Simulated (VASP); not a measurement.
# Zn2SeS (P-4m2) in VASP: further runs

Runs on Zn2SeS. Level: PBEsol. Tasks: relaxation of cell and atoms, single point.

Program: VASP 6.6.1. These are calculated values, not measurements. Logs are shortened: lines on timing, memory, paths and dates and some standing lists are left out, and cuts for length are marked.

### Step 1. The cell of the first run

Symmetry: P-4m2, No. 115, tetragonal system. Conventional cell: a = 3.909 Å, b = 3.909 Å, c = 5.522 Å, α = 90.00°, β = 90.00°, γ = 90.00°. Within 3.1 Å of Zn (site symmetry 2mm) lie 2 S at 2.35 Å and 2 Se at 2.44 Å. Within 3.2 Å of Se (site symmetry -4m2) lie 4 Zn at 2.44 Å. S (site symmetry -4m2) has 4 Zn at 2.35 Å within 3.1 Å.

### Step 2. Relaxation of cell and atoms, PBEsol

INCAR reads:

```
PREC = Accurate
ENCUT = 500
EDIFF = 1E-7
ISMEAR = 0
SIGMA = 0.01
LREAL = F
LASPH = T
NELM = 120
ALGO = Normal
ISIF = 3
LWAVE = F
LCHARG = F
GGA = PS
IBRION = 2
NSW = 60
EDIFFG = -0.03
GGA_COMPAT = F
NELMIN = 4
```

KPOINTS reads:

```
regular mesh
0
Gamma
  5 5 4
```

POSCAR reads:

```
Zn2SeS
1.0
    3.9092870000      0.0000000000      0.0000000000
    0.0000000000      3.9092870000      0.0000000000
    0.0000000000      0.0000000000      5.5221150000
Zn Se S
2 1 1
Direct
    0.5000000000      0.0000000000      0.7630640000
    0.0000000000      0.5000000000      0.2369360000
    0.0000000000      0.0000000000      0.5000000000
    0.5000000000      0.5000000000      0.0000000000
```

Potentials or basis: VASP PAW PBE potentials, release 64 (Zn, Se, S).

The run is started by

```bash
cat potpaw_PBE.64/Zn/POTCAR potpaw_PBE.64/Se/POTCAR potpaw_PBE.64/S/POTCAR > POTCAR
mpirun -np 1 vasp_std > vasp.out
```

OUTCAR:

```text
PREC = Accurate
   ENCUT = 500
   EDIFF = 1E-7
   ISMEAR = 0
   LREAL = F
   LASPH = T
   NELM = 120
   ISIF = 3
   GGA = PS
   IBRION = 2
   NSW = 60
   EDIFFG = -0.03
   NELMIN = 4

 ion  position               nearest neighbor table
   1  0.500  0.000  0.763-   4 2.35   4 2.35   3 2.44   3 2.44
   2  0.000  0.500  0.237-   4 2.35   4 2.35   3 2.44   3 2.44
   3  0.000  0.000  0.500-   1 2.44   2 2.44   2 2.44   1 2.44
   4  0.500  0.500  0.000-   1 2.35   2 2.35   1 2.35   2 2.35

  LATTYP: Found a simple tetragonal cell.
 ALAT       =     3.9092870000
 C/A-ratio  =     1.4125632117

  Lattice vectors:

 A1 = (   3.9092870000,   0.0000000000,   0.0000000000)
 A2 = (   0.0000000000,   3.9092870000,   0.0000000000)
 A3 = (   0.0000000000,   0.0000000000,   5.5221150000)

Analysis of symmetry for initial positions (statically):
=====================================================================
 Subroutine PRICEL returns:
 Original cell was already a primitive cell.

 Routine SETGRP: Setting up the symmetry group for a
 simple tetragonal supercell.

 Subroutine GETGRP returns: Found  8 space group operations
 (whereof  8 operations were pure point group operations)
 out of a pool of 16 trial point group operations.

The static configuration has the point symmetry D_2d.

Analysis of symmetry for dynamics (positions and initial velocities):
=====================================================================
 Subroutine PRICEL returns:
 Original cell was already a primitive cell.

 Routine SETGRP: Setting up the symmetry group for a
 simple tetragonal supercell.

 Subroutine GETGRP returns: Found  8 space group operations
 (whereof  8 operations were pure point group operations)
 out of a pool of 16 trial point group operations.

The dynamic configuration has the point symmetry D_2d.

 Subroutine INISYM returns: Found  8 space group operations
 (whereof  8 operations are pure point group operations),
 and found     1 'primitive' translations

----------------------------------------------------------------------------------------

                                     Primitive cell

  volume of cell :      84.3919

  direct lattice vectors                    reciprocal lattice vectors
     3.909287000  0.000000000  0.000000000     0.255801122  0.000000000  0.000000000
     0.000000000  3.909287000  0.000000000     0.000000000  0.255801122  0.000000000
     0.000000000  0.000000000  5.522115000     0.000000000  0.000000000  0.181090035

  length of vectors
     3.909287000  3.909287000  5.522115000     0.255801122  0.255801122  0.181090035

  position of ions in fractional coordinates (direct lattice)
     0.500000000  0.000000000  0.763064000
     0.000000000  0.500000000  0.236936000
     0.000000000  0.000000000  0.500000000
     0.500000000  0.500000000  0.000000000

  ion indices of the primitive-cell ions
   primitive index   ion index
                 1           1
                 2           2
                 3           3
                 4           4

----------------------------------------------------------------------------------------

 KPOINTS: regular mesh

Automatic generation of k-mesh.
 Grid dimensions read from file:
 generate k-points for:    5    5    4

 Generating k-lattice:

  Cartesian coordinates                     Fractional coordinates (reciprocal lattice)
     0.051160224  0.000000000  0.000000000     0.200000000  0.000000000  0.000000000
     0.000000000  0.051160224  0.000000000     0.000000000  0.200000000  0.000000000
     0.000000000  0.000000000  0.045272509     0.000000000  0.000000000  0.250000000

  Length of vectors
     0.051160224  0.051160224  0.045272509

  Shift w.r.t. Gamma in fractional coordinates (k-lattice)
     0.000000000  0.000000000  0.000000000

 Subroutine IBZKPT returns following result:
 ===========================================

 Found     18 irreducible k-points:

 Following reciprocal coordinates:
            Coordinates               Weight
  0.000000  0.000000  0.000000      1.000000
  0.200000  0.000000  0.000000      4.000000
  0.400000  0.000000  0.000000      4.000000
  0.200000  0.200000  0.000000      4.000000
  0.400000  0.200000  0.000000      8.000000
  0.400000  0.400000  0.000000      4.000000
[... 10 lines left out ...]
  0.400000  0.200000  0.500000      8.000000
  0.400000  0.400000  0.500000      4.000000
   k-points           NKPTS =     18   k-points in BZ     NKDIM =     18   number of bands    NBANDS=     22
   number of dos      NEDOS =    301   number of ions     NIONS =      4
   total plane-waves  NPLWV =  36000
   dimension x,y,z NGX =    30 NGY =   30 NGZ =   40
   dimension x,y,z NGXF=    60 NGYF=   60 NGZF=   80
   ions per type =               2   1   1
   NGX,Y,Z   is equivalent  to a cutoff of  12.76, 12.76, 12.04 a.u.
   NGXF,Y,Z  is equivalent  to a cutoff of  25.52, 25.52, 24.08 a.u.
 SYSTEM =  unknown system
   PREC   = accura    normal or accurate (medium, high low for compatibility)
   ISTART =      0    job   : 0-new  1-cont  2-samecut
   ICHARG =      2    charge: 1-file 2-atom 10-const
   ISPIN  =      1    spin polarized calculation?
   LNONCOLLINEAR =      F non collinear calculations
   LSORBIT =      F    spin-orbit coupling
   LASPH  =      T    aspherical Exc in radial PAW
   ENCUT  =  500.0 eV  36.75 Ry    6.06 a.u.   7.13  7.13 10.07*2*pi/ulx,y,z
   NELM   =    120;   NELMIN=  4; NELMDL= -5     # of ELM steps
   EDIFF  = 0.1E-06   stopping-criterion for ELM
   LREAL  =      F    real-space projection
   EDIFFG = -.3E-01   stopping-criterion for IOM
   NSW    =     60    number of steps for IOM
   IBRION =      2    ionic relax: 0-MD 1-quasi-New 2-CG
   NFREE  =      1    steps in history (QN), initial steepest desc. (CG)
   ISIF   =      3    stress and relaxation
   ISYM   =      2    0-nonsym 1-usesym 2-fastsym
   POTIM  = 0.5000    time-step for ionic-motion
   TEBEG  =    0.0;   TEEND  =   0.0 temperature during run
   PSTRESS=    0.0 pullay stress
   NELECT =      36.0000    total number of electrons
   NUPDOWN=      -1.0000    fix difference up-down
   EMIN   =  10.00;   EMAX   =-10.00  energy-range for DOS
   EFERMI =   0.00;   METHOD = LEGACY
   ISMEAR =     0;   SIGMA  =   0.01  broadening in eV -4-tet -1-fermi 0-gaus
   EFERMI_NEDOS =   21; number of points for ismear=-14 and -15
   IALGO  =     38    algorithm
   IMIX   =      4    mixing-type and parameters
     AMIX     =   0.40;   BMIX     =  1.00
     AMIX_MAG =   1.60;   BMIX_MAG =  1.00
  volume/ion in A,a.u.               =      21.10       142.38
  Fermi-wavevector in a.u.,A,eV,Ry     =   1.232373  2.328847 20.663753  1.518743
  Thomas-Fermi vector in A             =   2.367146
   LORBIT       =      0    0 simple, 1 ext, 2 COOP (PROOUT), +10 PAW based schemes
   GGA     = PS    functional components
   LHFCALC =     F    Hartree Fock is set to
   AEXX    =    0.0000 exact exchange contribution
   IVDW    =     0    specifies the selected vdW correction
   LEPSILON=     F    determine dielectric tensor
   LRPA    =     F    only Hartree local field effects (RPA)
 conjugate gradient relaxation of ions
 non-spin polarized calculation
 Gauss-broadening in eV      SIGMA  =   0.01
  energy-cutoff  :      500.00
  volume of cell :       84.39
 maximum number of plane-waves:      2157
 NGX is ok and might be reduce to    30
   NGX = 15   NGY = 15   NGZ = 21

--------------------------------------- Ionic step        1  -------------------------------------------

 number of electron      35.9999955 magnetization

 Free energy of the ion-electron system (eV)
  ---------------------------------------------------
  ext. energy  EPLUGINS =         0.00000000
  ---------------------------------------------------
  free energy    TOTEN  =       -14.30729052 eV

  energy without entropy =      -14.30729052  energy(sigma->0) =      -14.30729052

------------------------ aborting loop because EDIFF is reached ----------------------------------------

  FORCE on cell =-STRESS in cart. coord.  units (eV):
  Direction    XX          YY          ZZ          XY          YZ          ZX
  --------------------------------------------------------------------------------------
  -------------------------------------------------------------------------------------
  Total       -0.4863998     -0.4863998     -0.5301437      0.0000000      0.0000000      0.0000000
  in kB       -9.2342886     -9.2342886    -10.0647653      0.0000000      0.0000000      0.0000000
  external PRESSURE =      -9.5111142 kB  Pullay stress =       0.0000000 kB

 VOLUME and BASIS-vectors are now :
 -----------------------------------------------------------------------------
  energy-cutoff  :      500.00
  volume of cell :       84.39
      direct lattice vectors                 reciprocal lattice vectors
     3.909287000  0.000000000  0.000000000     0.255801122  0.000000000  0.000000000
     0.000000000  3.909287000  0.000000000     0.000000000  0.255801122  0.000000000
     0.000000000  0.000000000  5.522115000     0.000000000  0.000000000  0.181090035
[... 39 lines left out ...]
 POSITION                                       TOTAL-FORCE (eV/Angst)
 -----------------------------------------------------------------------------------
      1.94318      0.00000      4.18727         0.000000     -0.000000      0.015323
      0.00000      1.94318      1.29954        -0.000000      0.000000     -0.015323
      3.88635      0.00000      2.74340         0.000000     -0.000000      0.000000
      1.94318      1.94318      0.00000         0.000000     -0.000000      0.000000
 -----------------------------------------------------------------------------------
    total drift:                                0.000000      0.000000     -0.000000

  FREE ENERGIE OF THE ION-ELECTRON SYSTEM (eV)
  ---------------------------------------------------
  free  energy   TOTEN  =       -14.3103914542 eV

  energy  without entropy=      -14.3103914542  energy(sigma->0) =      -14.31039145

--------------------------------------- Ionic step        3  -------------------------------------------

 number of electron      35.9999954 magnetization

 Free energy of the ion-electron system (eV)
  ---------------------------------------------------
  ext. energy  EPLUGINS =         0.00000000
  ---------------------------------------------------
  free energy    TOTEN  =       -14.31075796 eV

  energy without entropy =      -14.31075796  energy(sigma->0) =      -14.31075796

 E-fermi :   2.0462     XC(G=0):  -9.7735

 val. band max:        1.9605012267   @ k =   0.0000   0.0000   0.0000
 cond. band min:       3.5044547754   @ k =   0.0000   0.0000   0.0000
 fundamental gap:      1.5439535487
 Fermi energy:         2.0462028834

 k-point     1 :       0.0000    0.0000    0.0000
  band No.  band energies     occupation
      1     -11.4341      2.00000
      2     -10.2224      2.00000
      3      -4.6837      2.00000
      4      -4.6425      2.00000
      5      -4.6425      2.00000
      6      -4.6038      2.00000
[... 14 lines left out ...]
     21       5.5317      0.00000
     22       7.9261      0.00000
[... 445 lines left out ...]
 POSITION                                       TOTAL-FORCE (eV/Angst)
 -----------------------------------------------------------------------------------
      1.94598      0.00000      4.19373         0.000000     -0.000000      0.013952
      3.89196      1.94598      1.30170        -0.000000     -0.000000     -0.013952
      0.00000      0.00000      2.74772        -0.000000      0.000000      0.000000
      1.94598      1.94598      0.00000        -0.000000      0.000000      0.000000
 -----------------------------------------------------------------------------------
    total drift:                                0.000000      0.000000      0.000000

  FREE ENERGIE OF THE ION-ELECTRON SYSTEM (eV)
  ---------------------------------------------------
  free  energy   TOTEN  =       -14.3107579608 eV

  energy  without entropy=      -14.3107579608  energy(sigma->0) =      -14.31075796

 reached required accuracy - stopping structural energy minimisation
```

Run time: 2.1 min. Hardware: 1 thread of Intel Xeon 8481C, shared host; peak memory 0.2 GiB.

Results:

- Free energy: -14.3108 eV
- Relaxed volume: 20.81 Å³/atom
- Relaxed cell: a = 3.892 Å, b = 3.892 Å, c = 5.495 Å, α = 90.00°, β = 90.00°, γ = 90.00°
- Space group after relaxing (to 0.1 Å): P-4m2 (No. 115)
- Energy gained by relaxing: 0.9 meV/atom
- Ionic steps: 3
- Pressure after relaxing: 0.0 GPa
- Largest force after relaxing: 0.014 eV/Å
- Band gap on the k mesh: 1.54 eV

Forces on the atoms (eV/Å):
```
Zn   0.000  0.000  0.014
Zn   0.000  0.000 -0.014
Se   0.000  0.000  0.000
S    0.000  0.000  0.000
```

Step by step:
```tsv
step	energy change (eV)	largest force (eV/Å)	pressure (GPa)	volume (Å³)
1	0.0000	0.0100	-0.95	84.39
2	-0.0031	0.0153	0.33	82.87
3	-0.0035	0.0140	0.00	83.24
```

Final structure:
```xyz
4
Lattice="3.8920 0.0000 0.0000 0.0000 3.8920 0.0000 0.0000 0.0000 5.4954" Properties=species:S:1:pos:R:3 pbc="T T T"
Zn    1.9460    0.0000    4.1937
Zn    3.8920    1.9460    1.3017
Se    0.0000    0.0000    2.7477
S     1.9460    1.9460    0.0000
```

Caveat: the PAW data sets were made with another functional, which shifts forces and pressure a little.

### Step 3. Single point, PBEsol

This run uses another cell than the first one, of 20.74 Å³/atom.

INCAR reads:

```
SYSTEM = Zn2SeS
PREC = Accurate
ENCUT = 500
EDIFF = 1E-6
ISMEAR = 0
SIGMA = 0.01
LREAL = .FALSE.
LASPH = .TRUE.
NELM = 120
ALGO = Normal
ISIF = 2
LWAVE = .FALSE.
LCHARG = .FALSE.
GGA = PS
NBANDS = 26
GGA_COMPAT = .FALSE.
```

KPOINTS reads:

```
regular mesh
0
G
  5 5 4
  0 0 0
```

POSCAR reads:

```
Zn2SeS
1.0
    3.8895400895      0.0000000000      0.0000000000
    0.0000000000      3.8895400895      0.0000000000
    0.0000000000      0.0000000000      5.4829733836
Zn Se S
2 1 1
Direct
    0.5000000000      0.0000000000      0.7633260811
    0.0000000000      0.5000000000      0.2366739189
    0.0000000000      0.0000000000      0.5000000000
    0.5000000000      0.5000000000      0.0000000000
```

Potentials or basis: VASP PAW PBE potentials, release 64 (Zn, Se, S).

The run is started by

```bash
cat potpaw_PBE.64/Zn/POTCAR potpaw_PBE.64/Se/POTCAR potpaw_PBE.64/S/POTCAR > POTCAR
mpirun -np 1 vasp_std > vasp.out
```

Run time: 34 s. Hardware: 1 thread of Intel Xeon 8481C, shared host; peak memory 0.2 GiB.

It converged, with:

```
Free energy            : -14.3103 eV
Pressure               : 0.3 GPa
Largest force          : 0.007 eV/Å
Band gap on the k mesh : 1.56 eV
```

Forces on the atoms (eV/Å):
```
Zn   0.000  0.000  0.007
Zn   0.000  0.000 -0.007
Se   0.000  0.000  0.000
S    0.000  0.000  0.000
```

Levels at points of the mesh, in eV from the valence-band top:
| k point | band 14 | band 15 | band 16 | band 17 | band 18 | band 19 | band 20 | band 21 | band 22 | band 23 |
| --- | --- | --- | --- | --- | --- | --- | --- | --- | --- | --- |
| (0.00, 0.00, 0.00) | -2.42 | -2.42 | -0.06 | 0.00 | 0.00 | 1.56 | 2.96 | 3.56 | 5.97 | 5.97 |
| (0.00, 0.00, 0.50) | -2.82 | -1.71 | -1.71 | -1.01 | -1.01 | 3.85 | 3.88 | 4.27 | 4.43 | 8.18 |

Caveat: the PAW data sets were made with another functional, which shifts forces and pressure a little.
